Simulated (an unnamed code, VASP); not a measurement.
# Cross-check of TiS2 between VASP and the unnamed code, part 2 of 2

Wanted: the spread between two codes on one cell, functional and k mesh. The cell is taken from a series of runs on this material, whose earlier steps may have relaxed, scaled, displaced or heated it; both programs get it as it stands.

VASP 6.6.1 and the unnamed code.

So far: Set-up; VASP: zone-centre phonons, PBEsol.

## (3) the unnamed code: zone-centre phonons, PBEsol

Level of this step: the unnamed code beside VASP: Kohn-Sham DFT, plane waves, PBEsol (unnamed code).

The unnamed code runs on its default PAW (the set named soft_2) files.

The same cell, functional, mesh and smearing now go to the unnamed code, which takes its cutoff from its data sets.

The input, input.yaml:

```yaml
crystal:
  lattice:
    - [3.3515940971, 0.0, 0.0]
    - [-1.6757970485, 2.9025656313, 0.0]
    - [0.0, 0.0, 5.6367198041]
  atoms:
    - { symbol: Ti, position: [0.0, 0.0, 0.0] }
    - { symbol: S, position: [0.3333333333, 0.6666666667, 0.2526529796] }
    - { symbol: S, position: [0.6666666667, 0.3333333333, 0.7473470204] }
kpoints:
  mp_grid: { grid: [15, 15, 8] }
hamiltonian:
  xc: pbesol
scf:
  occupations: { method: methfessel_paxton, width: 0.2 }
output:
  eigenvalues: true
phonons:
  method: dfpt
```

Command:

```console
dft run input.yaml --threads 4 --pin off --max-ram 16384MiB --backend cpu --events-out ev --progress --plain --runs-dir out
```

Numbers of over 12 decimals in the logs are rounded to 6 here.

Output:

```text
Engine: dft, aarch64-unknown-linux-gnu
Pseudopotentials: kind: paw
Pseudopotential: Ti, paw, valence charge 12, recommended cutoff 420 eV (normal), Ti.paw
Pseudopotential: S, paw, valence charge 6, recommended cutoff 420 eV (normal), S.paw
Functional definition: PBEsol
  exchange = pbesol_x
  correlation = pbesol_c
Crystal: 3 atoms, lattice volume = 54.835 Å³
Basis set: ecut = 420 eV, 1099 PW (Γ), exchange–correlation on 48×48×80 points (8 copies of the dense FFT grid, shifted against one another)
Bands: 16, of which v1, the nominal top of the filled ones, is band 12 counted from 1 (11 counted from 0)
Symmetry: 12 space group operations
k-points: 488 of 1800 (irreducible under 2 space group operations, time reversal used)
Non-local potential: Ti, projectors of the file, l = 0: 3, l = 1: 2, l = 2: 3, l = 3: 1
Non-local potential: S, projectors of the file, l = 0: 2, l = 1: 2, l = 2: 2
PAW form: soft (Blöchl's): semilocal exchange-correlation on the pseudo side does not see the compensation charge
PAW frozen core: Ti, regenerated for the run's functional, and the local potential with it (the file was generated under x = pbe(κ = 0.804, μ = 0.219515), c = pbe(β = 0.066725))
PAW frozen core: S, regenerated for the run's functional, and the local potential with it (the file was generated under x = pbe(κ = 0.804, μ = 0.219515), c = pbe(β = 0.066725))
PAW one-centre angular grid: Ti, 590 points (default); XC on 64 Gauss nodes
PAW one-centre angular grid: S, 110 points (default); XC on 64 Gauss nodes
Initial density: superposition of atomic densities (neutral atoms: chi_scale 0, normalization atom), corrected by the library's trained network
Initial wavefunctions: pseudopotential atomic-orbital guess
Functional: x = pbesol(κ = 0.804, μ = 0.123457), c = pbesol(β = 0.046)
SCF iter   1: F=—  HF=-4247.750197 eV  |F-HF|=—  |Δ(HF+E_count)|=         —  Δρ=4.72e-3  dr2=1.28e-2  ethr=1.77e-3  ⟨swp⟩=5.0  Hψ=39561  notcnv=0
preconditioner: auto → Kerker (q_TF=auto, 2.377 Å⁻¹)  [metal: Δε(μ)=0.046 eV  Ē_g=7.190 eV  σ=0.200 eV  W_gap=0.19  n_scr=10 (ndim 8)  ℏωp=20.1 eV  f_vac=0.007  D(μ)=0.48/eV (n_scr^D=2)]
SCF iter   2: F=—  HF=-4247.747219 eV  |F-HF|=—  |Δ(HF+E_count)|=   2.98e-3  S|Δr|=    0.00e0  Δρ=2.59e-3  dr2=4.49e-3  ethr=5.34e-5  ⟨swp⟩=1.1  Hψ=11796  notcnv=0
SCF iter   3: F=—  HF=-4247.746330 eV  |F-HF|=—  |Δ(HF+E_count)|=   8.88e-4  S|Δr|=    0.00e0  Δρ=4.91e-4  dr2=1.90e-4  ethr=1.87e-5  ⟨swp⟩=2.0  Hψ=11375  notcnv=0
SCF iter   4: F=—  HF=-4247.746354 eV  |F-HF|=—  |Δ(HF+E_count)|=   2.34e-5  S|Δr|=    0.00e0  Δρ=1.60e-4  dr2=2.88e-5  ethr=7.92e-7  ⟨swp⟩=2.3  Hψ=11736  notcnv=0
SCF iter   5: F=—  HF=-4247.746363 eV  |F-HF|=—  |Δ(HF+E_count)|=   9.63e-6  S|Δr|=    0.00e0  Δρ=4.48e-5  dr2=3.78e-6  ethr=1.20e-7  ⟨swp⟩=2.0  Hψ=10741  notcnv=0
SCF iter   6: F=—  HF=-4247.746364 eV  |F-HF|=—  |Δ(HF+E_count)|=   7.43e-7  S|Δr|=    0.00e0  Δρ=1.33e-5  dr2=2.36e-7  ethr=1.57e-8  ⟨swp⟩=2.4  Hψ=10376  notcnv=0
SCF iter   7: F=—  HF=-4247.746364 eV  |F-HF|=—  |Δ(HF+E_count)|=   9.55e-8  S|Δr|=    0.00e0  Δρ=3.39e-6  dr2=9.21e-9  ethr=9.82e-10  ⟨swp⟩=2.0  Hψ=10728  notcnv=0
SCF iter   8: F=—  HF=-4247.746364 eV  |F-HF|=—  |Δ(HF+E_count)|=   2.77e-9  S|Δr|=    0.00e0  Δρ=8.60e-7  dr2=6.19e-10  ethr=3.84e-11  ⟨swp⟩=2.7  Hψ=11564  notcnv=0
SCF iter   9: F=—  HF=-4247.746364 eV  |F-HF|=—  |Δ(HF+E_count)|=  9.19e-11  S|Δr|=    0.00e0  Δρ=1.42e-7  dr2=1.65e-11  ethr=2.58e-12  ⟨swp⟩=2.7  Hψ=11485  notcnv=0
SCF iter  10: F=-4247.746364 eV  HF=-4247.746364 eV  |F-HF|=0.00e0  |Δ(HF+E_count)|=  7.28e-12  S|Δr|=    0.00e0  Δρ=4.71e-8  dr2=1.81e-12  ethr=1.00e-12  ⟨swp⟩=5.0  Hψ=31397  notcnv=0
SCF 1 converged in 10 iterations: F = -4247.746364 eV  dr2 = 1.81e-12
  greatest PAW one-centre occupation: 0.999 electrons in one spin orbital (limit 2), on the Ti atom at site 0 (counted from 0), in its partial waves of l = 0
DFPT response loops at Γ: preconditioner auto → Kerker (q_TF=auto, 2.377 Å⁻¹) (partly filled bands, converged f_vac=0.004); β = 1.00, the filter's whole step (`scf.mixing.beta` (0.50) is not read by the response loops under this deck's `scf.mixing.preconditioner`; to damp them name `kerker` or `kerker_dos`, under which they read `scf.mixing.beta`, and type it under 1.00, their step now; both keys bind the ground state too); Broyden in place of MSR1
SCF converged after 10 iterations
Stability not checked: this state was not tested for a lower state beside it, because cold or Methfessel-Paxton smearing, or corrected tetrahedra, fill the levels in a way that the test cannot read (fill_not_monotonic; see scf.lower_state_search)
Free energy (F): -4247.746364 eV
Harris-Foulkes:  -4247.746364 eV  (|F-HF|=0.00e0)
Internal energy: -4247.748282 eV  (E = F + TS)
E sigma→0 (E₀):  -4247.746843 eV
Entropy (-TS):   0.001919 eV (0.640 meV/atom)
Fermi energy:    8.311934 eV
--- Per-component energies (eV) ---
  E_band       = -201.130014
  E_kinetic    = 486.177089
  E_local      = -1532.108911  (includes V_loc(G=0)·N_el)
  E_nonlocal   = 64.488898
  E_hartree    = 628.308660
  E_xc         = -290.118334
  E_vxc        = -297.794546  (∫ρ·V_xc dr)
  E_paw        = -2189.637714  (= ΣΔE_a)
  E_vpaw       = -178.509968  (= ΣTr[D̂ρ^β])
  E_aug_tail   = 0.000126  (compensation charges beyond the density's cutoff)
  E_ewald      = -1415.121378
  E_core_change = 0.263283  (= ΣΔE_core)
  E_smearing   = 0.001919  (= −TS)
  E_closure    = 0.000000  (closes the sum)
  Σ components = -4247.746364   (vs F -4247.746364, Δ=0.00e0)
--- Band table (eV; the first three rows and the last of 488) ---
  k-point 0: bands = [... 8 lower, 5.5659, 8.3502, 8.5403, 8.5403, 8.8675, 8.8675, 9.1921, 11.9492]
  k-point 1: bands = [... 8 lower, 5.5728, 7.8921, 8.5092, 8.5092, 8.8649, 8.8649, 9.4431, 12.0002]
  k-point 2: bands = [... 8 lower, 5.5899, 7.0600, 8.4369, 8.4369, 8.8576, 8.8576, 9.7228, 12.1239]
  k-point 487: bands = [... 8 lower, 4.9630, 5.2599, 5.6943, 6.5119, 9.3591, 10.0033, 10.2717, 11.3367]
--- Phonons (Γ-DFPT): 4 representative perturbations + reference, on 488 of 1800 k-points (Σ response iterations 12) ---
  k mesh reduced under 2 symmetry operations, with k and −k counted as one. Each operation leaves every solved perturbation unchanged. A smaller set is not used because it would not reduce the number of displacements times k-points to solve
  ASR residual: 1.005e-5 → 0.000e0 eV/Å²; symmetrization residual: 3.149e-6 eV/Å²
  ASR residual per site (eV/Å²): 5.80e-6 1.00e-5 1.00e-5
  Γ frequencies (cm⁻¹): 0.00 0.00 0.00 176.24 176.24 242.24 242.24 332.22 374.65
  non-analytic LO–TO correction: not included (Born effective charges unavailable; polar crystals: no LO–TO splitting at Γ)
```

Wall time 36 s (4 threads of Arm Neoverse V2, shared host); peak memory 1.5 GiB.

## (4) Side by side

Known differences besides the potentials themselves: the cutoff is 420 eV in the unnamed code and 500 eV in VASP; the unnamed code makes its cores anew for this functional, VASP keeps those of its PBE data sets. Total energies have different zeros and are not compared.

The two programs side by side:

| quantity | unnamed code | VASP | difference |
| --- | --- | --- | --- |
| optical mode 1 to 2 (cm⁻¹) | 176.2 | 176.7 | -0.23 % |
| optical mode 3 to 4 (cm⁻¹) | 242.2 | 242.6 | -0.14 % |
| optical mode 5 (cm⁻¹) | 332.2 | 332.5 | -0.07 % |
| optical mode 6 (cm⁻¹) | 374.6 | 376.1 | -0.38 % |

Modes are paired by rising frequency, not by their patterns, so a pair may set unlike modes beside each other; they are those without the splitting of longitudinal modes.

## (5) Results

```json
{
 "r.m.s. difference of the optical zone-centre modes, each program's sorted by frequency (zone-centre phonons, PBEsol)": "0.67 cm⁻¹"
}
```

In words: The r.m.s. difference of the optical zone-centre modes, each program's sorted by frequency is 0.67 cm⁻¹ (zone-centre phonons, PBEsol). How closely two codes agree says nothing of how well the functional describes the real material.

[Lines on the potential files, build, host, timing and source positions are cut from VASP's logs without a mark.]

[Logs are printed without paths, hosts, clocks, repeated set-up lines and the standing remarks that a program may print on its own settings, such as how far it seeks lower states.]

[Hosts, paths, dates, database ids (printed as entryN), source tags and the programs' standing remarks are cut or masked in the printed files.]

[VASP runs that did not converge can be left out without a line of their own.]
